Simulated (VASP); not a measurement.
# YbB2 (P6/mmm) in VASP: a series of runs

Runs on YbB2. Level: r2SCAN. Tasks: single point.

Everything below comes from runs of VASP 6.6.1. Logs are shortened: lines on timing, memory, paths and dates and some standing lists are left out, and cuts for length are marked.

## 1. The crystal as given

Symmetry: P6/mmm, No. 191, hexagonal system. Conventional cell: a = 3.250 Å, b = 3.250 Å, c = 3.732 Å, α = 90.00°, β = 90.00°, γ = 120.00°. Around Yb (site symmetry 6/mmm) lie 12 B at 2.65 Å. B (site symmetry -6m2) has 3 B at 1.88 Å as nearest neighbours.

## 2. Single point, r2SCAN, collinear spin, ferromagnetic start

The input, INCAR:

```
ADDGRID = False
ALGO = Normal
EDIFF = 1E-6
ENCUT = 350
ISIF = 2
ISMEAR = -1
ISPIN = 2
LASPH = True
LCHARG = False
LMAXMIX = 6
LMIXTAU = True
LORBIT = 11
LREAL = False
LWAVE = False
MAGMOM = 1 0 0
METAGGA = R2SCAN
NBANDS = 26
NELM = 100
PREC = Accurate
SIGMA = 0.15
```

The input, KPOINTS:

```
k-points
0
Gamma
  5 5 4
```

The input, POSCAR:

```
YbB2
1.0
    3.2503000000      0.0000000000      0.0000000000
   -1.6251500000      2.8148423699      0.0000000000
    0.0000000000      0.0000000000      3.7315000000
Yb B
1 2
Direct
    0.0000000000      0.0000000000      0.0000000000
    0.6666666667      0.3333333333      0.5000000000
    0.3333333333      0.6666666667      0.5000000000
```

Potentials or basis: VASP PAW PBE potentials, release 64 (Yb, B).

Command:

```sh
$ cat potpaw_PBE.64/Yb/POTCAR potpaw_PBE.64/B/POTCAR > POTCAR
$ mpirun -np 1 vasp_std > vasp.out
```

OUTCAR:

```text
EDIFF = 1E-6
   ENCUT = 350
   ISIF = 2
   ISMEAR = -1
   ISPIN = 2
   LASPH = True
   LORBIT = 11
   LREAL = False
   METAGGA = R2SCAN
   NELM = 100
   PREC = Accurate

 Found     15 irreducible k-points:

 Following reciprocal coordinates:
            Coordinates               Weight
  0.000000  0.000000  0.000000      1.000000
  0.200000  0.000000  0.000000      6.000000
  0.400000  0.000000  0.000000      6.000000
  0.200000  0.200000  0.000000      6.000000
  0.400000  0.200000  0.000000      6.000000
  0.000000  0.000000  0.250000      2.000000
   k-points           NKPTS =     15   k-points in BZ     NKDIM =     15   number of bands    NBANDS=     26
   number of dos      NEDOS =    301   number of ions     NIONS =      3
   total plane-waves  NPLWV =   9600
   dimension x,y,z NGX =    20 NGY =   20 NGZ =   24
   dimension x,y,z NGXF=    40 NGYF=   40 NGZF=   48
   ions per type =               1   2
   NGX,Y,Z   is equivalent  to a cutoff of  10.23, 10.23, 10.69 a.u.
   NGXF,Y,Z  is equivalent  to a cutoff of  20.46, 20.46, 21.38 a.u.
 SYSTEM =  unknown system
   PREC   = accura    normal or accurate (medium, high low for compatibility)
   ISTART =      0    job   : 0-new  1-cont  2-samecut
   ICHARG =      2    charge: 1-file 2-atom 10-const
   ISPIN  =      2    spin polarized calculation?
   LNONCOLLINEAR =      F non collinear calculations
   LSORBIT =      F    spin-orbit coupling
   LASPH  =      T    aspherical Exc in radial PAW
   ENCUT  =  350.0 eV  25.72 Ry    5.07 a.u.   4.96  4.96  5.69*2*pi/ulx,y,z
   NELM   =    100;   NELMIN=  2; NELMDL= -5     # of ELM steps
   EDIFF  = 0.1E-05   stopping-criterion for ELM
   LREAL  =      F    real-space projection
   EDIFFG = 0.1E-04   stopping-criterion for IOM
   NSW    =      0    number of steps for IOM
   IBRION =     -1    ionic relax: 0-MD 1-quasi-New 2-CG
   NFREE  =      0    steps in history (QN), initial steepest desc. (CG)
   ISIF   =      2    stress and relaxation
   ISYM   =      2    0-nonsym 1-usesym 2-fastsym
   POTIM  = 0.5000    time-step for ionic-motion
   TEBEG  =    0.0;   TEEND  =   0.0 temperature during run
   PSTRESS=    0.0 pullay stress
   NELECT =      30.0000    total number of electrons
   NUPDOWN=      -1.0000    fix difference up-down
   EMIN   =  10.00;   EMAX   =-10.00  energy-range for DOS
   EFERMI =   0.00;   METHOD = LEGACY
   ISMEAR =    -1;   SIGMA  =   0.15  broadening in eV -4-tet -1-fermi 0-gaus
   EFERMI_NEDOS =   21; number of points for ismear=-14 and -15
   IALGO  =     38    algorithm
   IMIX   =      4    mixing-type and parameters
     AMIX     =   0.40;   BMIX     =  1.00
     AMIX_MAG =   1.60;   BMIX_MAG =  1.00
  volume/ion in A,a.u.               =      11.38        76.80
  Fermi-wavevector in a.u.,A,eV,Ry     =   1.568056  2.963196 33.454003  2.458800
  Thomas-Fermi vector in A             =   2.670144
   LORBIT       =     11    0 simple, 1 ext, 2 COOP (PROOUT), +10 PAW based schemes
   METAGGA = R2SCAN    functional components
   LHFCALC =     F    Hartree Fock is set to
   AEXX    =    0.0000 exact exchange contribution
   IVDW    =     0    specifies the selected vdW correction
   LEPSILON=     F    determine dielectric tensor
   LRPA    =     F    only Hartree local field effects (RPA)
 spin polarized calculation
  energy-cutoff  :      350.00
  volume of cell :       34.14
 maximum number of plane-waves:       527
 NGX is ok and might be reduce to    20
   NGX =  9   NGY =  9   NGZ = 11

 number of electron      29.9999994 magnetization       0.0698884

 number of electron      29.9999994 magnetization      -0.5020954

 Free energy of the ion-electron system (eV)
  ---------------------------------------------------
  ext. energy  EPLUGINS =         0.00000000
  ---------------------------------------------------
  free energy    TOTEN  =       -51.79215491 eV

  energy without entropy =      -51.52839327  energy(sigma->0) =      -51.66027409

 E-fermi :   4.1267     XC(G=0): -13.1555

 val. band max:        4.0982876001   @ k =   0.0000   0.0000   0.0000
 cond. band min:       4.1453893594   @ k =   0.4000   0.0000   0.5000
 fundamental gap:      0.0471017592
 Fermi energy:         4.1266539691

 spin component 1

 k-point     1 :       0.0000    0.0000    0.0000
  band No.  band energies     occupation
      1     -48.5334      1.00000
      2     -20.1602      1.00000
      3     -19.7334      1.00000
      4     -19.7332      1.00000
      5      -7.7051      1.00000
      6       2.4716      0.99998
[... 18 lines left out ...]
     25      15.0565      0.00000
     26      21.7821      0.00000

 k-point     2 :       0.2000    0.0000    0.0000
  band No.  band energies     occupation
      1     -48.5107      1.00000
      2     -20.0959      1.00000
      3     -20.0789      1.00000
      4     -19.8070      1.00000
      5      -6.8953      1.00000
      6       1.2426      1.00000
[... 18 lines left out ...]
     25      16.7576      0.00000
     26      23.6371      0.00000

 k-point     3 :       0.4000    0.0000    0.0000
  band No.  band energies     occupation
      1     -48.4739      1.00000
      2     -20.5915      1.00000
      3     -19.9903      1.00000
      4     -19.9236      1.00000
      5      -4.8287      1.00000
      6      -1.9842      1.00000
[... 18 lines left out ...]
     25      18.8643      0.00000
     26      22.1506      0.00000

 k-point     4 :       0.2000    0.2000    0.0000
  band No.  band energies     occupation
      1     -48.4810      1.00000
      2     -20.4127      1.00000
      3     -20.0108      1.00000
      4     -19.9953      1.00000
      5      -5.4600      1.00000
      6      -0.5337      1.00000
[... 18 lines left out ...]
     25      17.9660      0.00000
     26      22.6298      0.00000

 k-point     5 :       0.4000    0.2000    0.0000
  band No.  band energies     occupation
      1     -48.4625      1.00000
      2     -20.5628      1.00000
      3     -20.1582      1.00000
      4     -19.9575      1.00000
      5      -3.1694      1.00000
      6      -2.9055      1.00000
[... 18 lines left out ...]
     25      18.9424      0.00000
     26      20.0862      0.00000

 k-point     6 :       0.0000    0.0000    0.2500
  band No.  band energies     occupation
      1     -48.5301      1.00000
      2     -20.3185      1.00000
      3     -19.7237      1.00000
      4     -19.7235      1.00000
      5      -6.8932      1.00000
      6       0.1526      1.00000
[... 18 lines left out ...]
     25      16.8848      0.00000
     26      21.0256      0.00000

 [... further k-points ...]

 spin component 2

 k-point     1 :       0.0000    0.0000    0.0000
  band No.  band energies     occupation
      1     -48.7854      1.00000
      2     -20.3455      1.00000
      3     -19.8801      1.00000
      4     -19.8799      1.00000
      5      -7.7284      1.00000
      6       2.0316      1.00000
[... 18 lines left out ...]
     25      14.9896      0.00000
     26      21.7391      0.00000

 k-point     2 :       0.2000    0.0000    0.0000
  band No.  band energies     occupation
      1     -48.7632      1.00000
      2     -20.2827      1.00000
      3     -20.2206      1.00000
      4     -19.9528      1.00000
      5      -6.9204      1.00000
      6       1.2067      1.00000
[... 18 lines left out ...]
     25      16.6947      0.00000
     26      23.5934      0.00000

 k-point     3 :       0.4000    0.0000    0.0000
  band No.  band energies     occupation
      1     -48.7271      1.00000
      2     -20.7263      1.00000
      3     -20.1796      1.00000
      4     -20.0680      1.00000
      5      -4.8546      1.00000
      6      -2.0091      1.00000
[... 18 lines left out ...]
     25      18.8354      0.00000
     26      22.0905      0.00000

 k-point     4 :       0.2000    0.2000    0.0000
  band No.  band energies     occupation
      1     -48.7341      1.00000
      2     -20.5499      1.00000
      3     -20.1996      1.00000
      4     -20.1386      1.00000
      5      -5.4863      1.00000
      6      -0.5595      1.00000
[... 18 lines left out ...]
     25      17.9416      0.00000
     26      22.5616      0.00000

 k-point     5 :       0.4000    0.2000    0.0000
  band No.  band energies     occupation
      1     -48.7160      1.00000
      2     -20.6981      1.00000
      3     -20.2992      1.00000
      4     -20.1476      1.00000
      5      -3.1984      1.00000
      6      -2.9288      1.00000
[... 18 lines left out ...]
     25      18.8804      0.00000
     26      20.0279      0.00000

 k-point     6 :       0.0000    0.0000    0.2500
  band No.  band energies     occupation
      1     -48.7822      1.00000
      2     -20.4993      1.00000
      3     -19.8706      1.00000
      4     -19.8704      1.00000
      5      -6.9237      1.00000
      6       0.0955      1.00000
[... 18 lines left out ...]
     25      16.8143      0.00000
     26      20.9652      0.00000

 [... further k-points ...]
[... 5 lines left out ...]
  --------------------------------------------------------------------------------------
  -------------------------------------------------------------------------------------
  Total       -0.3192257     -0.3192257      1.4782684      0.0000000     -0.0000000      0.0000000
  in kB      -14.9812296    -14.9812296     69.3749849      0.0000000     -0.0000000      0.0000000
  external PRESSURE =      13.1375086 kB  Pullay stress =       0.0000000 kB

 VOLUME and BASIS-vectors are now :
 -----------------------------------------------------------------------------
  energy-cutoff  :      350.00
  volume of cell :       34.14
      direct lattice vectors                 reciprocal lattice vectors
     3.250300000  0.000000000  0.000000000     0.307663908  0.177629840  0.000000000
    -1.625150000  2.814842370  0.000000000     0.000000000  0.355259680  0.000000000
     0.000000000  0.000000000  3.731500000     0.000000000  0.000000000  0.267988744

 POSITION                                       TOTAL-FORCE (eV/Angst)
 -----------------------------------------------------------------------------------
      0.00000      0.00000      0.00000         0.000000      0.000000      0.000000
      1.62515      0.93828      1.86575        -0.000000      0.000000      0.000000
     -0.00000      1.87656      1.86575         0.000000     -0.000000      0.000000
 -----------------------------------------------------------------------------------
    total drift:                               -0.000000      0.000000      0.000000

  FREE ENERGIE OF THE ION-ELECTRON SYSTEM (eV)
  ---------------------------------------------------
  free  energy   TOTEN  =       -51.7921549109 eV

  energy  without entropy=      -51.5283932729  energy(sigma->0) =      -51.66027409

 total charge

# of ion       s       p       d       f       tot
--------------------------------------------------
    1        2.158   6.118   0.598  13.324  22.197
    2        0.683   1.168   0.000   0.000   1.851
    3        0.683   1.168   0.000   0.000   1.851
--------------------------------------------------
tot          3.524   8.454   0.598  13.324  25.900

 magnetization (x)

# of ion       s       p       d       f       tot
--------------------------------------------------
    1       -0.001   0.005  -0.004  -0.471  -0.471
    2        0.000  -0.005   0.000   0.000  -0.005
    3        0.000  -0.005   0.000   0.000  -0.005
--------------------------------------------------
tot         -0.000  -0.006  -0.004  -0.471  -0.481
```

It took 1.7 min on 1 thread of Intel Xeon 6975P-C (Granite Rapids), shared host; peak memory 0.16 GiB.

The run converged, but some of its settings lie outside the range that counts as converged, so its numbers aren't taken as properties of the crystal.

What came out:

| Property | Result |
| --- | --- |
| Free energy | -51.7922 eV |
| Band gap on the k mesh | none (metal or under the smearing width) |
| Net moment | -0.50 μB per cell |
| Site moments | Yb -0.47; B -0.01 μB |
| Valence electrons inside the program's atomic spheres | Yb 22.20; B 1.85 |

Caveat: the k mesh is coarse (spacing up to 0.45 Å⁻¹), so the values aren't converged; the cutoff is under 1.25 times the usual one of these potentials, so pressure, stress and relaxed cells hold a basis-set (Pulay) error; the PAW data sets were made with another functional, which shifts forces and pressure a little; spin-orbit coupling is left out, which moves the levels of the heavy elements; without U or exact exchange the f levels are misplaced, which can close gaps and shift moments and volumes.

## 3. Single point, r2SCAN, collinear spin, ferromagnetic start

INCAR: that of step 2 with these lines changed.

```diff
@@ -3,3 +3,3 @@
 EDIFF = 1E-6
-ENCUT = 350
+ENCUT = 400
 ISIF = 2
```

KPOINTS is that of step 2.

POSCAR is that of step 2.

Potentials or basis: VASP PAW PBE potentials, release 64 (Yb, B).

Command:

```sh
$ cat potpaw_PBE.64/Yb/POTCAR potpaw_PBE.64/B/POTCAR > POTCAR
$ mpirun -np 1 vasp_std > vasp.out
```

Wall time 98 s (1 thread of Intel Xeon 6975P-C (Granite Rapids), shared host); peak memory 0.17 GiB.

The run converged, but some of its settings lie outside the range that counts as converged, so its numbers aren't taken as properties of the crystal.

What came out:

```
Free energy                                           : -51.8009 eV
Pressure                                              : 2.0 GPa
Band gap on the k mesh                                : none (metal or under the smearing width)
Net moment                                            : -0.51 μB per cell
Site moments                                          : Yb -0.48; B -0.01 μB
Valence electrons inside the program's atomic spheres : Yb 22.20; B 1.85
```

Caveat: the k mesh is coarse (spacing up to 0.45 Å⁻¹), so the values aren't converged; the cutoff is under 1.25 times the usual one of these potentials, so pressure, stress and relaxed cells hold a basis-set (Pulay) error; the PAW data sets were made with another functional, which shifts forces and pressure a little; spin-orbit coupling is left out, which moves the levels of the heavy elements; without U or exact exchange the f levels are misplaced, which can close gaps and shift moments and volumes.

## 4. For comparison

An earlier run on the cell as given: functional PBE; potentials or basis VASP PAW PBE potentials, release 64 (Yb, B); cutoff 520 eV; k mesh 9 × 9 × 7; occupations fermi-dirac, width 0.05 eV; collinear spin, ferromagnetic start; starting moments [1.0, 0.0, 0.0] μB.

* Pressure: 2.7 GPa
* Band gap on the k mesh: none (metal or under the smearing width)
* Net moment: 0.00 μB per cell
* Valence electrons inside the program's atomic spheres: Yb 22.37; B 1.83
